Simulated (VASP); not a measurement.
# CaMg (P1) in VASP: a series of runs

CaMg is run at these levels: PBEsol; tasks: single point.

All numbers are computed with VASP 6.6.1; they aren't measurements. Logs are shortened: lines on timing, memory, paths and dates and some standing lists are left out, and cuts for length are marked.

## (1) The cell of the first run

The typed cell holds 16 atoms: a = 8.108 Å, b = 8.108 Å, c = 9.660 Å, α = 114.81°, β = 114.81°, γ = 90.00°.

## (2) Single point, PBEsol

Input file INCAR:

```
  PREC = Accurate
  ENCUT = 520
  EDIFF = 1E-7
  ISMEAR = -1
  SIGMA = 0.0689
  LREAL = Auto
  LASPH = T
  NELM = 80
  ALGO = Normal
  ISIF = 2
  LWAVE = F
  LCHARG = F
  GGA = PS
  NBANDS = 62
```

Input file KPOINTS:

```
Automatic mesh
0
Gamma
  2 2 2
  0.5 0.5 0.5
```

Input file POSCAR:

```
CaMg
1.0
    8.1080889951      0.0000000000      0.0000000000
    0.0000000000      8.1080889951      0.0000000000
   -4.0540444976     -4.0540444976      7.7743975330
Ca Mg
8 8
Direct
    0.1171936914      0.1201655384      0.2311049818
    0.3895583407      0.3806300963      0.7596849756
    0.1376879811      0.6356287416      0.2563110507
    0.3738712729      0.8928956697      0.7611375640
    0.6123348112      0.1199124904      0.2339175470
    0.8694149694      0.3602746526      0.7400905312
    0.6175217916      0.6188611947      0.2460095450
    0.8960644473      0.8624667648      0.7446176987
    0.2743627186      0.2734110763      0.0174522848
    0.4958682944      0.4915925643      0.5054984625
    0.2403689616      0.7446752171     -0.0067431592
    0.4765645851      0.0136886839      0.5100703924
    0.7617025464      0.2363649480      0.0123469374
   -0.0010356687      0.4776059696      0.4936938179
    0.7469127148      0.7726475088      0.0102205990
   -0.0172477968      0.0051264026      0.5021904248
```

Potentials or basis: VASP PAW PBE potentials, release 64 (Ca_sv, Mg).

Started as:

```
$ cat potpaw_PBE.64/Ca_sv/POTCAR potpaw_PBE.64/Mg/POTCAR > POTCAR
$ mpirun -np 1 vasp_std > vasp.out
```

OUTCAR:

```text
PREC = Accurate
   ENCUT = 520
   EDIFF = 1E-7
   ISMEAR = -1
   LREAL = Auto
   LASPH = T
   NELM = 80
   ISIF = 2
   GGA = PS

 ion  position               nearest neighbor table
   1  0.117  0.120  0.231-  13 3.20  15 3.33  11 3.41  14 3.41
   2  0.390  0.381  0.760-  12 3.25  10 3.35   9 3.41
   3  0.138  0.636  0.256-  12 3.32  11 3.40   9 3.41
   4  0.374  0.893  0.761-  12 3.35  13 3.38   9 3.40
   5  0.612  0.120  0.234-  15 3.26   9 3.29  13 3.29
   6  0.869  0.360  0.740-  16 3.26
   7  0.618  0.619  0.246-   9 3.18
   8  0.896  0.862  0.745-  11 3.28  16 3.31  14 3.41
   9  0.274  0.273  0.017-   7 3.18   5 3.29   4 3.40   2 3.41   3 3.41
  10  0.496  0.492  0.505-   2 3.35
  11  0.240  0.745  0.993-   8 3.28   3 3.40   1 3.41
  12  0.477  0.014  0.510-   2 3.25   3 3.32   4 3.35
  13  0.762  0.236  0.012-   1 3.20   5 3.29   4 3.38
  14  0.999  0.478  0.494-   1 3.41   8 3.41
  15  0.747  0.773  0.010-   5 3.26   1 3.33
  16  0.983  0.005  0.502-   6 3.26   8 3.31

  LATTYP: Found a body centered tetragonal cell.
 ALAT       =     8.1080889951
 C/A-ratio  =     1.9176892453

  Lattice vectors:

 A1 = (   4.0540444976,  -4.0540444975,  -7.7743975330)
 A2 = (  -4.0540444975,   4.0540444976,  -7.7743975330)
 A3 = (   4.0540444975,   4.0540444975,   7.7743975330)

Analysis of symmetry for initial positions (statically):
=====================================================================
 Subroutine PRICEL returns:
 Original cell was already a primitive cell.

 Routine SETGRP: Setting up the symmetry group for a
 body centered tetragonal supercell.

 Subroutine GETGRP returns: Found  1 space group operations
 (whereof  1 operations were pure point group operations)
 out of a pool of 16 trial point group operations.

The static configuration has the point symmetry C_1 .

Analysis of symmetry for dynamics (positions and initial velocities):
=====================================================================
 Subroutine PRICEL returns:
 Original cell was already a primitive cell.

 Routine SETGRP: Setting up the symmetry group for a
 body centered tetragonal supercell.

 Subroutine GETGRP returns: Found  1 space group operations
 (whereof  1 operations were pure point group operations)
 out of a pool of 16 trial point group operations.

The dynamic configuration has the point symmetry C_1 .

 Subroutine INISYM returns: Found  1 space group operations
[... 110 lines left out ...]
   EDIFFG = 0.1E-05   stopping-criterion for IOM
   NSW    =      0    number of steps for IOM
   IBRION =     -1    ionic relax: 0-MD 1-quasi-New 2-CG
   NFREE  =      0    steps in history (QN), initial steepest desc. (CG)
   ISIF   =      2    stress and relaxation
   ISYM   =      2    0-nonsym 1-usesym 2-fastsym
   POTIM  = 0.5000    time-step for ionic-motion
   TEBEG  =    0.0;   TEEND  =   0.0 temperature during run
   PSTRESS=    0.0 pullay stress
   NELECT =      96.0000    total number of electrons
   NUPDOWN=      -1.0000    fix difference up-down
   EMIN   =  10.00;   EMAX   =-10.00  energy-range for DOS
   EFERMI =   0.00;   METHOD = LEGACY
   ISMEAR =    -1;   SIGMA  =   0.07  broadening in eV -4-tet -1-fermi 0-gaus
   EFERMI_NEDOS =   21; number of points for ismear=-14 and -15
   IALGO  =     38    algorithm
   IMIX   =      4    mixing-type and parameters
     AMIX     =   0.40;   BMIX     =  1.00
     AMIX_MAG =   1.60;   BMIX_MAG =  1.00
  volume/ion in A,a.u.               =      31.94       215.57
  Fermi-wavevector in a.u.,A,eV,Ry     =   0.937556  1.771724 11.959680  0.879012
  Thomas-Fermi vector in A             =   2.064679
   LORBIT       =      0    0 simple, 1 ext, 2 COOP (PROOUT), +10 PAW based schemes
   GGA     = PS    functional components
   LHFCALC =     F    Hartree Fock is set to
   AEXX    =    0.0000 exact exchange contribution
   IVDW    =     0    specifies the selected vdW correction
   LEPSILON=     F    determine dielectric tensor
   LRPA    =     F    only Hartree local field effects (RPA)
 non-spin polarized calculation
  energy-cutoff  :      520.00
  volume of cell :      511.10
 maximum number of plane-waves:     13768
   NGX = 31   NGY = 31   NGZ = 35

 number of electron      96.0000004 magnetization

 Free energy of the ion-electron system (eV)
  ---------------------------------------------------
  ext. energy  EPLUGINS =         0.00000000
  ---------------------------------------------------
  free energy    TOTEN  =       -31.80675722 eV

  energy without entropy =      -31.46250249  energy(sigma->0) =      -31.63462985

 E-fermi :   1.9104     XC(G=0):  -8.1515

 val. band max:        1.9095962217   @ k =   0.2500   0.2500  -0.0000
 cond. band min:       1.9104423238   @ k =  -0.2500   0.2500   0.2500
 fundamental gap:      0.0008461021
 Fermi energy:         1.9104266385

 k-point     1 :       0.2500    0.2500    0.2500
  band No.  band energies     occupation
      1     -39.4285      2.00000
      2     -39.4254      2.00000
      3     -39.4216      2.00000
      4     -39.3877      2.00000
      5     -39.3591      2.00000
      6     -39.3497      2.00000
[... 493 lines left out ...]
     59       3.9295      0.00000
     60       3.9504      0.00000
 [bands above 60 left out]

------------------------ aborting loop because EDIFF is reached ----------------------------------------

  FORCE on cell =-STRESS in cart. coord.  units (eV):
  Direction    XX          YY          ZZ          XY          YZ          ZX
  --------------------------------------------------------------------------------------
  -------------------------------------------------------------------------------------
  Total       -1.2567052     -1.3128659     -5.6273980     -0.1016627      0.0221174     -0.0056726
  in kB       -3.9394923     -4.1155434    -17.6406449     -0.3186902      0.0693332     -0.0177823
  external PRESSURE =      -8.5652269 kB  Pullay stress =       0.0000000 kB

 VOLUME and BASIS-vectors are now :
 -----------------------------------------------------------------------------
  energy-cutoff  :      520.00
  volume of cell :      511.10
      direct lattice vectors                 reciprocal lattice vectors
     8.108088995  0.000000000  0.000000000     0.123333624  0.000000000  0.064313665
     0.000000000  8.108088995  0.000000000     0.000000000  0.123333624  0.064313665
    -4.054044498 -4.054044498  7.774397533     0.000000000  0.000000000  0.128627330

 POSITION                                       TOTAL-FORCE (eV/Angst)
 -----------------------------------------------------------------------------------
      0.01331      0.03740      1.79670         0.152969     -0.144686      0.364767
      0.07878      0.00639      5.90609        -0.247997      0.038748      0.055154
      0.07729      4.11464      1.99266        -0.340340     -0.121679     -0.087799
     -0.05430      4.15399      5.91739         0.013588     -0.212066     -0.206122
      4.01655      0.02395      1.81857        -0.199436     -0.146223      0.441902
      4.04893     -0.07922      5.75376        -0.110101      0.102423      0.374961
[... 8 lines left out ...]
      6.01460      6.22326      0.07946         0.215549     -0.203889     -0.207971
      5.93234     -1.99434      3.90423         0.444078      0.103452     -0.268645
 -----------------------------------------------------------------------------------
    total drift:                               -0.002496      0.000015      0.000440

  FREE ENERGIE OF THE ION-ELECTRON SYSTEM (eV)
  ---------------------------------------------------
  free  energy   TOTEN  =       -31.8067572196 eV

  energy  without entropy=      -31.4625024888  energy(sigma->0) =      -31.63462985
```

OSZICAR:

```text
N       E                     dE             d eps       ncg     rms          rms(c)
DAV:   1     0.841236854581E+03    0.84124E+03   -0.42731E+04  1016   0.134E+03
DAV:   2     0.316174216555E+02   -0.80962E+03   -0.79093E+03  1000   0.396E+02
DAV:   3    -0.233149708247E+02   -0.54932E+02   -0.53058E+02  1396   0.761E+01
DAV:   4    -0.316467242692E+02   -0.83318E+01   -0.82196E+01  1792   0.243E+01
DAV:   5    -0.322592773144E+02   -0.61255E+00   -0.61159E+00  1408   0.513E+00    0.771E+00
DAV:   6    -0.318995153270E+02    0.35976E+00   -0.10763E+00  1336   0.413E+00    0.453E+00
DAV:   7    -0.318259437830E+02    0.73572E-01   -0.47872E-01  1232   0.246E+00    0.164E+00
DAV:   8    -0.318112766414E+02    0.14667E-01   -0.10247E-01  1256   0.113E+00    0.341E-01
DAV:   9    -0.318071657270E+02    0.41109E-02   -0.14639E-02  1352   0.499E-01    0.118E-01
DAV:  10    -0.318067636355E+02    0.40209E-03   -0.37373E-03  1304   0.181E-01    0.433E-02
DAV:  11    -0.318067505936E+02    0.13042E-04   -0.46122E-04  1400   0.682E-02    0.276E-02
DAV:  12    -0.318067629073E+02   -0.12314E-04   -0.43656E-05  1336   0.308E-02    0.106E-02
DAV:  13    -0.318067572026E+02    0.57047E-05   -0.69383E-06  1304   0.129E-02    0.353E-03
DAV:  14    -0.318067572196E+02   -0.17018E-07   -0.90148E-07  1280   0.320E-03
   1 F= -.31806757E+02 E0= -.31634630E+02  d E =-.344255E+00
```

stdout:

```text
POSCAR found type information on POSCAR CaMg
 POSCAR found :  2 types and      16 ions
 scaLAPACK will be used
 -----------------------------------------------------------------------------
|                                                                             |
|                                                                             |
|     You enforced a specific xc type in the INCAR file but a different       |
|     I HOPE YOU KNOW WHAT YOU ARE DOING!                                     |
|                                                                             |
 -----------------------------------------------------------------------------

 LDA part: xc-table for (Slater+PW92), standard interpolation
 POSCAR, INCAR and KPOINTS ok, starting setup
 FFT: planning ... GRIDC
 FFT: planning ... GRID_SOFT
 FFT: planning ... GRID
 WAVECAR not read
 entering main loop
```

Wall time 3.9 min (1 thread of Intel Xeon 6975P-C (Granite Rapids), shared host); peak memory 0.61 GiB.

What came out:

- Free energy: -31.8068 eV
- Pressure: -0.9 GPa
- Largest force: 0.529 eV/Å

Forces in eV/Å, atoms in the order of the input:
```
Ca   0.153 -0.145  0.365
Ca  -0.248  0.039  0.055
Ca  -0.340 -0.122 -0.088
Ca   0.014 -0.212 -0.206
Ca  -0.199 -0.146  0.442
Ca  -0.110  0.102  0.375
Ca   0.185  0.193  0.284
Ca  -0.481  0.133  0.040
Mg  -0.380 -0.103 -0.316
Mg   0.068  0.154 -0.099
Mg   0.160 -0.176  0.042
Mg   0.478 -0.063 -0.158
Mg  -0.052  0.322 -0.225
Mg   0.093  0.124 -0.033
Mg   0.216 -0.204 -0.208
Mg   0.444  0.103 -0.269
```

Levels at points of the mesh, in eV from the Fermi level:
| k point | band 46 | band 47 | band 48 | band 49 | band 50 | band 51 |
| --- | --- | --- | --- | --- | --- | --- |
| (0.25, 0.25, 0.25) | -0.07 | -0.04 | -0.01 | 0.22 | 0.23 | 0.29 |

Caveat: the k points lie up to 0.44 Å⁻¹ apart; the atoms stand as in a frame of molecular dynamics; the PAW data sets were made with another functional, which shifts forces and pressure a little.

## (3) Single point, PBEsol

Input file INCAR:

```
ALGO = Normal ; EDIFF = 1E-7
ENCUT = 520 ; GGA = PS
ISIF = 2 ; ISMEAR = -1
LASPH = True ; LCHARG = False
LREAL = Auto ; LWAVE = False
NBANDS = 62 ; NELM = 60
PREC = Accurate ; SIGMA = 0.0689
```

KPOINTS is that of step 2.

Input file POSCAR:

```
CaMg
1.0
    8.1080889951      0.0000000000      0.0000000000
    0.0000000000      8.1080889951      0.0000000000
   -4.0540444976     -4.0540444976      7.7743975330
Ca Mg
8 8
Direct
    0.1138998170      0.1157730081      0.2170259487
    0.4013337494      0.3870501124      0.7700691886
    0.1455353096      0.6441759884      0.2614315761
    0.3716198043      0.9068644227      0.7695698573
    0.6000918143      0.1160366933      0.2236876867
    0.8649003267      0.3493768782      0.7350222285
    0.6143967594      0.6170349890      0.2458265083
    0.9113367598      0.8517513260      0.7397495402
    0.2873287818      0.2910699840      0.0279679550
    0.4923945966      0.4854453635      0.5088185912
    0.2344109710      0.7360502601     -0.0124695193
    0.4608954778      0.0242874186      0.5166811940
    0.7695665514      0.2270393291      0.0197403078
   -0.0009291478      0.4574300294      0.4867453695
    0.7460139348      0.7887959023      0.0159481168
   -0.0277957671      0.0095648243      0.4985979921
```

Potentials or basis: VASP PAW PBE potentials, release 64 (Ca_sv, Mg).

Started as:

```
$ cat potpaw_PBE.64/Ca_sv/POTCAR potpaw_PBE.64/Mg/POTCAR > POTCAR
$ mpirun -np 1 vasp_std > vasp.out
```

OUTCAR:

```text
EDIFF = 1E-7
   ENCUT = 520
   GGA = PS
   ISIF = 2
   ISMEAR = -1
   LASPH = True
   LREAL = Auto
   NELM = 60
   PREC = Accurate

 ion  position               nearest neighbor table
   1  0.114  0.116  0.217-  13 3.04  15 3.24  14 3.36  11 3.38   9 3.42
   2  0.401  0.387  0.770-  12 3.13  10 3.29   9 3.35  11 3.41
   3  0.146  0.644  0.261-  12 3.23  11 3.37   9 3.37
   4  0.372  0.907  0.770-  12 3.29  13 3.34   9 3.36  15 3.41
   5  0.600  0.116  0.224-  15 3.16   9 3.20  13 3.22
   6  0.865  0.349  0.735-  16 3.15  10 3.41  14 3.41  12 3.41
   7  0.614  0.617  0.246-   9 3.02
   8  0.911  0.852  0.740-  11 3.18  16 3.28  14 3.41
   9  0.287  0.291  0.028-   7 3.02   5 3.20   2 3.35   4 3.36   3 3.37   1 3.42
  10  0.492  0.485  0.509-   2 3.29   6 3.41
  11  0.234  0.736  0.988-   8 3.18   3 3.37   1 3.38   2 3.41
  12  0.461  0.024  0.517-   2 3.13   3 3.23   4 3.29   6 3.41
  13  0.770  0.227  0.020-   1 3.04   5 3.22   4 3.34  15 3.54  14 3.63
  14  0.999  0.457  0.487-   1 3.36   8 3.41   6 3.41  13 3.63
  15  0.746  0.789  0.016-   5 3.16   1 3.24   4 3.41  13 3.54
  16  0.972  0.010  0.499-   6 3.15   8 3.28

  LATTYP: Found a body centered tetragonal cell.
 ALAT       =     8.1080889951
 C/A-ratio  =     1.9176892453

  Lattice vectors:

 A1 = (   4.0540444976,  -4.0540444975,  -7.7743975330)
 A2 = (  -4.0540444975,   4.0540444976,  -7.7743975330)
 A3 = (   4.0540444975,   4.0540444975,   7.7743975330)

Analysis of symmetry for initial positions (statically):
=====================================================================
 Subroutine PRICEL returns:
 Original cell was already a primitive cell.

 Routine SETGRP: Setting up the symmetry group for a
 body centered tetragonal supercell.

 Subroutine GETGRP returns: Found  1 space group operations
 (whereof  1 operations were pure point group operations)
 out of a pool of 16 trial point group operations.

The static configuration has the point symmetry C_1 .

[... 145 lines left out ...]
  Fermi-wavevector in a.u.,A,eV,Ry     =   0.937556  1.771724 11.959680  0.879012
  Thomas-Fermi vector in A             =   2.064679
   LORBIT       =      0    0 simple, 1 ext, 2 COOP (PROOUT), +10 PAW based schemes
   GGA     = PS    functional components
   LHFCALC =     F    Hartree Fock is set to
   AEXX    =    0.0000 exact exchange contribution
   IVDW    =     0    specifies the selected vdW correction
   LEPSILON=     F    determine dielectric tensor
   LRPA    =     F    only Hartree local field effects (RPA)
 non-spin polarized calculation
  energy-cutoff  :      520.00
  volume of cell :      511.10
 maximum number of plane-waves:     13768
   NGX = 31   NGY = 31   NGZ = 35

 number of electron      96.0000001 magnetization

 Free energy of the ion-electron system (eV)
  ---------------------------------------------------
  ext. energy  EPLUGINS =         0.00000000
  ---------------------------------------------------
  free energy    TOTEN  =       -31.13400448 eV

  energy without entropy =      -30.80617012  energy(sigma->0) =      -30.97008730

 E-fermi :   1.9132     XC(G=0):  -8.1426

 val. band max:        1.8902394178   @ k =   0.2500   0.2500   0.2500
 cond. band min:       1.9134402739   @ k =  -0.2500   0.2500   0.2500
 fundamental gap:      0.0232008562
 Fermi energy:         1.9131537892

 k-point     1 :       0.2500    0.2500    0.2500
  band No.  band energies     occupation
      1     -39.4775      2.00000
      2     -39.4678      2.00000
      3     -39.4642      2.00000
      4     -39.4037      2.00000
      5     -39.3477      2.00000
      6     -39.3439      2.00000
[... 493 lines left out ...]
     59       3.8256      0.00000
     60       3.8719      0.00000
 [bands above 60 left out]

------------------------ aborting loop because EDIFF is reached ----------------------------------------

  FORCE on cell =-STRESS in cart. coord.  units (eV):
  Direction    XX          YY          ZZ          XY          YZ          ZX
  --------------------------------------------------------------------------------------
  -------------------------------------------------------------------------------------
  Total        0.1785012     -0.3661050     -3.7955499     -0.2851517      0.1684785      0.1313045
  in kB        0.5595617     -1.1476581    -11.8982072     -0.8938875      0.5281429      0.4116103
  external PRESSURE =      -4.1621012 kB  Pullay stress =       0.0000000 kB

 VOLUME and BASIS-vectors are now :
 -----------------------------------------------------------------------------
  energy-cutoff  :      520.00
  volume of cell :      511.10
      direct lattice vectors                 reciprocal lattice vectors
     8.108088995  0.000000000  0.000000000     0.123333624  0.000000000  0.064313665
     0.000000000  8.108088995  0.000000000     0.000000000  0.123333624  0.064313665
    -4.054044498 -4.054044498  7.774397533     0.000000000  0.000000000  0.128627330

 POSITION                                       TOTAL-FORCE (eV/Angst)
 -----------------------------------------------------------------------------------
      0.04368      0.05886      1.68725         0.387518     -0.261438      0.590857
      0.13216      0.01634      5.98682        -0.384039      0.107297      0.110112
      0.12016      4.16318      2.03247        -0.535087     -0.241239     -0.158875
     -0.10674      4.23307      5.98294         0.090475     -0.327816     -0.355836
      3.95876      0.03400      1.73904        -0.300638     -0.215191      0.736355
      4.03288     -0.14703      5.71435        -0.159187      0.186289      0.562969
[... 8 lines left out ...]
      5.98409      6.33097      0.12399         0.308038     -0.363873     -0.319532
      5.86138     -1.94379      3.87630         0.675221      0.114751     -0.404914
 -----------------------------------------------------------------------------------
    total drift:                               -0.000788     -0.000637      0.001235

  FREE ENERGIE OF THE ION-ELECTRON SYSTEM (eV)
  ---------------------------------------------------
  free  energy   TOTEN  =       -31.1340044766 eV

  energy  without entropy=      -30.8061701167  energy(sigma->0) =      -30.97008730
```

Wall time 4.2 min (1 thread of Intel Xeon 6975P-C (Granite Rapids), shared host); peak memory 0.62 GiB.

Results:

| Item | Value |
| --- | --- |
| Free energy | -31.1340 eV |
| Pressure | -0.4 GPa |
| Largest force | 0.888 eV/Å |
| Band gap on the k mesh | zero (filled and empty bands overlap) |

Forces in eV/Å, atoms in the order of the input:
```
Ca   0.388 -0.261  0.591
Ca  -0.384  0.107  0.110
Ca  -0.535 -0.241 -0.159
Ca   0.090 -0.328 -0.356
Ca  -0.301 -0.215  0.736
Ca  -0.159  0.186  0.563
Ca   0.406  0.361  0.494
Ca  -0.784  0.217  0.016
Mg  -0.673 -0.206 -0.541
Mg   0.102  0.239 -0.163
Mg   0.254 -0.285  0.117
Mg   0.687 -0.067 -0.272
Mg  -0.186  0.578 -0.390
Mg   0.112  0.164 -0.022
Mg   0.308 -0.364 -0.320
Mg   0.675  0.115 -0.405
```

Stress tensor (GPa, compression positive):
```
 0.06 -0.09  0.04
-0.09 -0.11  0.05
 0.04  0.05 -1.19
```

Levels at points of the mesh, in eV from the Fermi level:
```csv
k point,band 44,band 45,band 46,band 47,band 48,band 49,band 50,band 51,band 52,band 53
"(0.25, 0.25, 0.25)",-0.74,-0.15,-0.11,-0.02,0.00,0.19,0.21,0.30,0.37,1.01
```

Caveat: the k points lie up to 0.44 Å⁻¹ apart; the atoms stand as in a frame of molecular dynamics; the PAW data sets were made with another functional, which shifts forces and pressure a little.

(Continued in part 2 of 2.)
